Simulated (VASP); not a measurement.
# ZrGeSe (P4/nmm) in VASP: further runs

Aim: see how the results for ZrGeSe move with the level of theory and the settings. Levels: PBEsol+D3(BJ), PBEsol, BLYP+D3(BJ). Tasks: single point.

Program: VASP 6.6.1. These are calculated values, not measurements. Logs are shortened: lines on timing, memory, paths and dates and some standing lists are left out, and cuts for length are marked.

## 1. The cell of the first run

The structure is tetragonal, space group P4/nmm (No. 129). Conventional cell: a = 3.640 Å, b = 3.640 Å, c = 8.163 Å, α = 90.00°, β = 90.00°, γ = 90.00°. Zr (site symmetry 4mm) has 5 Se at 2.75 to 2.90 Å and 4 Ge at 2.82 Å within 3.6 Å. Ge (site symmetry -4m2) has 4 Ge at 2.57 Å and 4 Zr at 2.82 Å within 3.4 Å. Within 3.6 Å of Se (site symmetry 4mm) lie 5 Zr at 2.75 to 2.90 Å and 4 Se at 3.22 Å.

## 2. Single point, PBEsol+D3(BJ)

The input, INCAR:

```
SYSTEM = ZrGeSe
PREC     = Accurate       ! precision mode
ENCUT    = 520            ! plane-wave cutoff, eV
EDIFF    = 1E-6           ! SCF threshold, eV
ISMEAR   = -1             ! smearing method
SIGMA    = 0.1            ! smearing width, eV
LREAL    = .False.        ! projectors in reciprocal space
LASPH    = .True.         ! aspherical terms in the spheres
NELM     = 100            ! most SCF steps
ALGO     = Normal         ! electronic algorithm
ISIF     = 2              ! what is computed and relaxed
LWAVE    = .False.        ! write WAVECAR
LCHARG   = .True.         ! write CHGCAR
GGA      = PS             ! functional
IVDW     = 12             ! dispersion correction
LELF     = .True.         ! ELF
LVHAR    = .True.       
NBANDS   = 41             ! bands
```

The input, KPOINTS:

```
Automatic mesh
0
Gamma
  8 8 4
  0 0 0
```

The input, POSCAR:

```
ZrGeSe
1.0
    3.6402747509      0.0000000000      0.0000000000
    0.0000000000      3.6402747509      0.0000000000
    0.0000000000      0.0000000000      8.1627227418
Zr Ge Se
2 2 2
Direct
    0.0000000000      0.5000000000      0.2640138702
    0.5000000000      0.0000000000      0.7359861298
    0.0000000000      0.0000000000      0.0000000000
    0.5000000000      0.5000000000      0.0000000000
    0.0000000000      0.5000000000      0.6188877570
    0.5000000000      0.0000000000      0.3811122430
```

Potentials or basis: VASP PAW PBE potentials, release 64 (Zr_sv, Ge_d, Se).

On the command line:

```sh
$ cat potpaw_PBE.64/Zr_sv/POTCAR potpaw_PBE.64/Ge_d/POTCAR potpaw_PBE.64/Se/POTCAR > POTCAR
$ mpirun -np 1 vasp_std > vasp.out
```

OUTCAR:

```text
SYSTEM = ZrGeSe
   PREC = Accurate
   ENCUT = 520
   EDIFF = 1E-6
   ISMEAR = -1
   LREAL = .False.
   LASPH = .True.
   NELM = 100
   ISIF = 2
   GGA = PS
   IVDW = 12
 IVDW          = 12

 ion  position               nearest neighbor table
   1  0.000  0.500  0.264-   6 2.75   6 2.75   6 2.75   6 2.75   4 2.82   4 2.82   3 2.82   3 2.82
                             5 2.90
   2  0.500  0.000  0.736-   5 2.75   5 2.75   5 2.75   5 2.75   4 2.82   3 2.82   3 2.82   4 2.82
                             6 2.90
   3  0.000  0.000  0.000-   4 2.57   4 2.57   4 2.57   4 2.57   2 2.82   2 2.82   1 2.82   1 2.82

   4  0.500  0.500  0.000-   3 2.57   3 2.57   3 2.57   3 2.57   2 2.82   1 2.82   1 2.82   2 2.82

   5  0.000  0.500  0.619-   2 2.75   2 2.75   2 2.75   2 2.75   1 2.90
   6  0.500  0.000  0.381-   1 2.75   1 2.75   1 2.75   1 2.75   2 2.90

  LATTYP: Found a simple tetragonal cell.
 ALAT       =     3.6402747509
 C/A-ratio  =     2.2423369939

  Lattice vectors:

 A1 = (   3.6402747509,   0.0000000000,   0.0000000000)
 A2 = (   0.0000000000,   3.6402747509,   0.0000000000)
 A3 = (   0.0000000000,   0.0000000000,   8.1627227418)

Analysis of symmetry for initial positions (statically):
=====================================================================
 Subroutine PRICEL returns:
 Original cell was already a primitive cell.

 Routine SETGRP: Setting up the symmetry group for a
 simple tetragonal supercell.

 Subroutine GETGRP returns: Found 16 space group operations
 (whereof  8 operations were pure point group operations)
 out of a pool of 16 trial point group operations.

The static configuration has the point symmetry D_2d.
 The point group associated with its full space group is D_4h.

Analysis of symmetry for dynamics (positions and initial velocities):
=====================================================================
 Subroutine PRICEL returns:
 Original cell was already a primitive cell.

 Routine SETGRP: Setting up the symmetry group for a
 simple tetragonal supercell.

 Subroutine GETGRP returns: Found 16 space group operations
 (whereof  8 operations were pure point group operations)
 out of a pool of 16 trial point group operations.

The dynamic configuration has the point symmetry D_2d.
 The point group associated with its full space group is D_4h.

 Subroutine INISYM returns: Found 16 space group operations
 (whereof  8 operations are pure point group operations),
 and found     1 'primitive' translations

----------------------------------------------------------------------------------------

                                     Primitive cell

  volume of cell :     108.1691

  direct lattice vectors                    reciprocal lattice vectors
     3.640274751  0.000000000  0.000000000     0.274704540  0.000000000  0.000000000
     0.000000000  3.640274751  0.000000000     0.000000000  0.274704540  0.000000000
     0.000000000  0.000000000  8.162722742     0.000000000  0.000000000  0.122508142

  length of vectors
     3.640274751  3.640274751  8.162722742     0.274704540  0.274704540  0.122508142

  position of ions in fractional coordinates (direct lattice)
     0.000000000  0.500000000  0.264013870
     0.500000000  0.000000000  0.735986130
     0.000000000  0.000000000  0.000000000
     0.500000000  0.500000000  0.000000000
     0.000000000  0.500000000  0.618887757
     0.500000000  0.000000000  0.381112243

  ion indices of the primitive-cell ions
   primitive index   ion index
                 1           1
                 2           2
                 3           3
                 4           4
                 5           5
                 6           6

----------------------------------------------------------------------------------------

 KPOINTS: Automatic mesh

Automatic generation of k-mesh.
 Grid dimensions read from file:
 generate k-points for:    8    8    4

 Generating k-lattice:

  Cartesian coordinates                     Fractional coordinates (reciprocal lattice)
     0.034338067  0.000000000  0.000000000     0.125000000  0.000000000  0.000000000
     0.000000000  0.034338067  0.000000000     0.000000000  0.125000000  0.000000000
     0.000000000  0.000000000  0.030627036     0.000000000  0.000000000  0.250000000

  Length of vectors
     0.034338067  0.034338067  0.030627036

  Shift w.r.t. Gamma in fractional coordinates (k-lattice)
     0.000000000  0.000000000  0.000000000

 Subroutine IBZKPT returns following result:
 ===========================================

 Found     45 irreducible k-points:

 Following reciprocal coordinates:
            Coordinates               Weight
  0.000000  0.000000  0.000000      1.000000
  0.125000  0.000000  0.000000      4.000000
  0.250000  0.000000  0.000000      4.000000
  0.375000  0.000000  0.000000      4.000000
  0.500000  0.000000  0.000000      2.000000
  0.125000  0.125000  0.000000      4.000000
[... 16 lines left out ...]
[... 43 lines left out ...]
  Fermi-wavevector in a.u.,A,eV,Ry     =   1.374360  2.597163 25.699557  1.888864
  Thomas-Fermi vector in A             =   2.499793
   LORBIT       =      0    0 simple, 1 ext, 2 COOP (PROOUT), +10 PAW based schemes
   GGA     = PS    functional components
   LHFCALC =     F    Hartree Fock is set to
   AEXX    =    0.0000 exact exchange contribution
   IVDW    =    12    specifies the selected vdW correction
   LEPSILON=     F    determine dielectric tensor
   LRPA    =     F    only Hartree local field effects (RPA)
 non-spin polarized calculation
  energy-cutoff  :      520.00
  volume of cell :      108.17
 maximum number of plane-waves:      2952
 NGX is ok and might be reduce to    28
   NGX = 13   NGY = 13   NGZ = 31

 number of electron      64.0000019 magnetization

 Free energy of the ion-electron system (eV)
  ---------------------------------------------------
  ext. energy  EPLUGINS =         0.00000000
  ---------------------------------------------------
  free energy    TOTEN  =       -42.52092632 eV

  energy without entropy =      -42.48084388  energy(sigma->0) =      -42.50088510

 E-fermi :   9.1269     XC(G=0): -11.7195

 val. band max:        9.0972688230   @ k =   0.0000   0.0000   0.2500
 cond. band min:       9.2211202737   @ k =   0.2500   0.0000   0.5000
 fundamental gap:      0.1238514507
 Fermi energy:         9.1269329960

 k-point     1 :       0.0000    0.0000    0.0000
  band No.  band energies     occupation
      1     -40.2981      2.00000
      2     -40.2968      2.00000
      3     -18.4649      2.00000
      4     -18.4151      2.00000
      5     -18.3541      2.00000
      6     -18.3541      2.00000
[... 33 lines left out ...]
     40      13.1641      0.00000
     41      13.1687      0.00000

 k-point     2 :       0.1250    0.0000    0.0000
  band No.  band energies     occupation
      1     -40.2965      2.00000
      2     -40.2952      2.00000
      3     -18.4602      2.00000
      4     -18.4134      2.00000
      5     -18.3848      2.00000
      6     -18.3839      2.00000
[... 33 lines left out ...]
     40      12.5353      0.00000
     41      13.2089      0.00000

 k-point     3 :       0.2500    0.0000    0.0000
  band No.  band energies     occupation
      1     -40.2924      2.00000
      2     -40.2914      2.00000
      3     -18.4671      2.00000
      4     -18.4584      2.00000
      5     -18.4366      2.00000
      6     -18.4099      2.00000
[... 33 lines left out ...]
     40      12.3342      0.00000
     41      13.1465      0.00000

 k-point     4 :       0.3750    0.0000    0.0000
  band No.  band energies     occupation
      1     -40.2883      2.00000
      2     -40.2877      2.00000
      3     -18.5330      2.00000
      4     -18.5310      2.00000
      5     -18.4262      2.00000
      6     -18.4090      2.00000
[... 825 lines left out ...]
     40      12.4058      0.00000
     41      13.1569      0.00000

 k-point    23 :       0.3750    0.1250    0.2500
  band No.  band energies     occupation
      1     -40.2866      2.00000
      2     -40.2862      2.00000
      3     -18.5267      2.00000
      4     -18.5253      2.00000
      5     -18.4205      2.00000
      6     -18.4083      2.00000
[... 33 lines left out ...]
     40      12.7457      0.00000
     41      13.1461      0.00000

 k-point    24 :       0.5000    0.1250    0.2500
  band No.  band energies     occupation
      1     -40.2848      2.00000
      2     -40.2848      2.00000
      3     -18.5547      2.00000
      4     -18.5547      2.00000
      5     -18.4111      2.00000
      6     -18.4111      2.00000
[... 33 lines left out ...]
     40      12.2845      0.00000
     41      13.4732      0.00000

 [... further k-points ...]

------------------------ aborting loop because EDIFF is reached ----------------------------------------

 Edisp (eV)   -2.93674

 E8    (eV) :    -2.0147

  FORCE on cell =-STRESS in cart. coord.  units (eV):
  Direction    XX          YY          ZZ          XY          YZ          ZX
  --------------------------------------------------------------------------------------
  -------------------------------------------------------------------------------------
  Total       0.16513     0.16513     0.13308     0.00000    -0.00000     0.00000
  in kB       2.44582     2.44582     1.97110     0.00000    -0.00000     0.00000
  external pressure =        2.29 kB  Pullay stress =        0.00 kB

 VOLUME and BASIS-vectors are now :
 -----------------------------------------------------------------------------
  energy-cutoff  :      520.00
  volume of cell :      108.17
      direct lattice vectors                 reciprocal lattice vectors
     3.640274751  0.000000000  0.000000000     0.274704540  0.000000000  0.000000000
     0.000000000  3.640274751  0.000000000     0.000000000  0.274704540  0.000000000
     0.000000000  0.000000000  8.162722742     0.000000000  0.000000000  0.122508142

 POSITION                                       TOTAL-FORCE (eV/Angst)
 -----------------------------------------------------------------------------------
      0.00000      1.82014      2.15507         0.000000     -0.000000     -0.002432
      1.82014      0.00000      6.00765         0.000000     -0.000000      0.002432
      0.00000      0.00000      0.00000        -0.000000      0.000000      0.000000
      1.82014      1.82014      0.00000         0.000000     -0.000000      0.000000
      0.00000      1.82014      5.05181         0.000000     -0.000000     -0.005999
      1.82014      0.00000      3.11091         0.000000      0.000000      0.005999
 -----------------------------------------------------------------------------------
    total drift:                                0.000000      0.000000      0.000000

  FREE ENERGIE OF THE ION-ELECTRON SYSTEM (eV)
  ---------------------------------------------------
  free  energy   TOTEN  =       -45.4576620255 eV

  energy  without entropy=      -45.4175795857  energy(sigma->0) =      -45.43762081
```

It took 3.5 min on 1 thread of Oxide Virtual Turin-like, shared host; peak memory 0.3 GiB.

Results:

| Quantity | Value |
| --- | --- |
| Free energy | -45.4577 eV |
| Pressure | 0.2 GPa |
| Largest force | 0.006 eV/Å |
| Band gap on the k mesh | zero (band 32 reaches 9.41 eV, above the bottom of band 33 at 8.87 eV) |
| Dispersion energy per atom | -0.489 eV |

Forces on the atoms (eV/Å):
```
Zr   0.000  0.000 -0.002
Zr   0.000  0.000  0.002
Ge   0.000  0.000  0.000
Ge   0.000  0.000  0.000
Se   0.000  0.000 -0.006
Se   0.000  0.000  0.006
```

Caveat: the PAW data sets were made with another functional, which shifts forces and pressure a little; pairwise dispersion overbinds metals, which lowers pressure and volume.

## 3. Single point, PBEsol

This run uses another cell than the first one, of 18.67 Å³/atom, 1.036 times its volume.

The input, INCAR:

```
SYSTEM = ZrGeSe
PREC = Accurate
ENCUT = 520
EDIFF = 1E-7
ISMEAR = -1
SIGMA = 0.1
LREAL = .FALSE.
LASPH = .TRUE.
NELM = 80
ALGO = Normal
ISIF = 2
LWAVE = .FALSE.
LCHARG = .FALSE.
GGA = PS
NBANDS = 41
```

The input, KPOINTS:

```
regular mesh
0
G
  8 8 4
  0 0 0
```

The input, POSCAR:

```
ZrGeSe
1.0
    3.6816616416      0.0000000000      0.0000000000
    0.0000000000      3.6816616416      0.0000000000
    0.0000000000      0.0000000000      8.2655552100
Zr Ge Se
2 2 2
Direct
    0.0000000000      0.5000000000      0.2631807838
    0.5000000000      0.0000000000      0.7368192162
    0.0000000000      0.0000000000      0.0000000000
    0.5000000000      0.5000000000      0.0000000000
    0.0000000000      0.5000000000      0.6198759278
    0.5000000000      0.0000000000      0.3801240722
```

Potentials or basis: VASP PAW PBE potentials, release 64 (Zr_sv, Ge_d, Se).

On the command line:

```sh
$ cat potpaw_PBE.64/Zr_sv/POTCAR potpaw_PBE.64/Ge_d/POTCAR potpaw_PBE.64/Se/POTCAR > POTCAR
$ mpirun -np 1 vasp_std > vasp.out
```

Run time: 3.6 min. Hardware: 1 thread of Oxide Virtual Turin-like, shared host; peak memory 0.3 GiB.

Results (log left out):

```
Free energy            : -42.5790 eV
Pressure               : 0.2 GPa
Largest force          : 0.006 eV/Å
Band gap on the k mesh : zero (band 32 reaches 8.94 eV, above the bottom of band 33 at 8.40 eV)
```

Forces in eV/Å, atoms in the order of the input:
```
Zr   0.000  0.000 -0.002
Zr   0.000  0.000  0.002
Ge   0.000  0.000  0.000
Ge   0.000  0.000  0.000
Se   0.000  0.000 -0.006
Se   0.000  0.000  0.006
```

Levels at points of the mesh, in eV from the Fermi level:
| k point | band 29 | band 30 | band 31 | band 32 | band 33 | band 34 | band 35 | band 36 |
| --- | --- | --- | --- | --- | --- | --- | --- | --- |
| (0.00, 0.00, 0.00) | -2.26 | -1.72 | -1.72 | -0.83 | -0.28 | 0.20 | 1.12 | 1.27 |
| (0.50, 0.00, 0.00) | -1.88 | -1.88 | -0.60 | -0.60 | 0.59 | 0.59 | 1.86 | 1.86 |
| (0.50, 0.50, 0.00) | -3.64 | -3.64 | -2.26 | -2.26 | 2.74 | 2.74 | 2.74 | 2.74 |
| (0.00, 0.00, 0.50) | -2.81 | -2.47 | -1.65 | -1.65 | 0.13 | 0.73 | 1.16 | 1.23 |
| (0.50, 0.00, 0.50) | -1.76 | -1.76 | -0.34 | -0.34 | 0.77 | 0.77 | 1.79 | 1.79 |
| (0.50, 0.50, 0.50) | -3.46 | -3.46 | -2.26 | -2.26 | 1.32 | 1.32 | 2.74 | 2.74 |

Caveat: the PAW data sets were made with another functional, which shifts forces and pressure a little.

## 4. Single point, BLYP+D3(BJ)

This run uses another cell than the first one, of 18.90 Å³/atom, 1.048 times its volume.

The input, INCAR:

```
  AGGAC = 1.0
  AGGAX = 1.0
  ALDAC = 0.0
  ALDAX = 1.0
  ALGO = Normal
  EDIFF = 1E-6
  ENCUT = 520
  GGA = B5
  ISIF = 2
  ISMEAR = -1
  IVDW = 12
  LASPH = True
  LCHARG = False
  LREAL = False
  LWAVE = False
  NBANDS = 41
  NELM = 100
  PREC = Accurate
  SIGMA = 0.1
  VDW_A1 = 0.4298
  VDW_A2 = 4.2359
  VDW_S6 = 1.0
  VDW_S8 = 2.6996
```

The input, KPOINTS:

```
k-points
0
Gamma
  8 8 4
```

The input, POSCAR:

```
ZrGeSe
1.0
    3.7060026221      0.0000000000      0.0000000000
    0.0000000000      3.7060026221      0.0000000000
    0.0000000000      0.0000000000      8.2567801651
Zr Ge Se
2 2 2
Direct
    0.0000000000      0.5000000000      0.2633037748
    0.5000000000      0.0000000000      0.7366962252
    0.0000000000      0.0000000000      0.0000000000
    0.5000000000      0.5000000000      0.0000000000
    0.0000000000      0.5000000000      0.6207633947
    0.5000000000      0.0000000000      0.3792366053
```

On the command line:

```sh
$ cat potpaw_PBE.64/Zr_sv/POTCAR potpaw_PBE.64/Ge_d/POTCAR potpaw_PBE.64/Se/POTCAR > POTCAR
$ mpirun -np 1 vasp_std > vasp.out
```

It took 3.4 min on 1 thread of Oxide Virtual Turin-like, shared host; peak memory 0.31 GiB.

The run converged. Its results:

- Free energy: -40.4767 eV
- Pressure: 0.4 GPa
- Largest force: 0.009 eV/Å
- Band gap on the k mesh: zero (band 32 reaches 9.36 eV, above the bottom of band 33 at 8.87 eV)
- Dispersion energy per atom: -1.136 eV

Forces on the atoms (eV/Å):
```
Zr   0.000  0.000  0.006
Zr   0.000  0.000 -0.006
Ge   0.000  0.000  0.000
Ge   0.000  0.000  0.000
Se   0.000  0.000 -0.009
Se   0.000  0.000  0.009
```

Levels at points of the mesh, in eV from the Fermi level:
| k point | band 30 | band 31 | band 32 | band 33 | band 34 | band 35 |
| --- | --- | --- | --- | --- | --- | --- |
| (0.00, 0.00, 0.00) | -1.79 | -1.79 | -0.79 | -0.28 | 0.35 | 1.03 |
| (0.50, 0.00, 0.00) | -1.78 | -0.62 | -0.62 | 0.57 | 0.57 | 1.87 |
| (0.50, 0.50, 0.00) | -3.57 | -2.21 | -2.21 | 2.52 | 2.52 | 2.61 |
| (0.00, 0.00, 0.50) | -2.35 | -1.72 | -1.72 | 0.08 | 0.82 | 1.06 |
| (0.50, 0.00, 0.50) | -1.72 | -0.38 | -0.38 | 0.76 | 0.76 | 1.81 |
| (0.50, 0.50, 0.50) | -3.35 | -2.21 | -2.21 | 1.42 | 1.42 | 2.52 |

Caveat: the PAW data sets were made with another functional, which shifts forces and pressure a little; pairwise dispersion overbinds metals, which lowers pressure and volume.

## 5. Summary

| level | cell | gap on the mesh (eV) | pressure (GPa) | largest force (eV/Å) |
| --- | --- | --- | --- | --- |
| PBEsol+D3(BJ) | a = 3.640, b = 3.640, c = 8.163 Å, 6 atoms | none | 0.2 | 0.01 |
| PBEsol | a = 3.682, b = 3.682, c = 8.266 Å, 6 atoms | none | 0.2 | 0.01 |
| BLYP+D3(BJ) | a = 3.706, b = 3.706, c = 8.257 Å, 6 atoms | none | 0.4 | 0.01 |

Alike in all rows: task single point; potentials or basis VASP PAW PBE potentials, release 64 (Zr_sv, Ge_d, Se); no spin polarisation; k mesh 8 × 8 × 4; cutoff (eV) 520; smearing fermi-dirac 0.1 eV.

Caveats: the PAW data sets were made with another functional, which shifts forces and pressure a little; pairwise dispersion overbinds metals, which lowers pressure and volume (some runs).

Absolute energies hang on the potentials; compare differences alone.
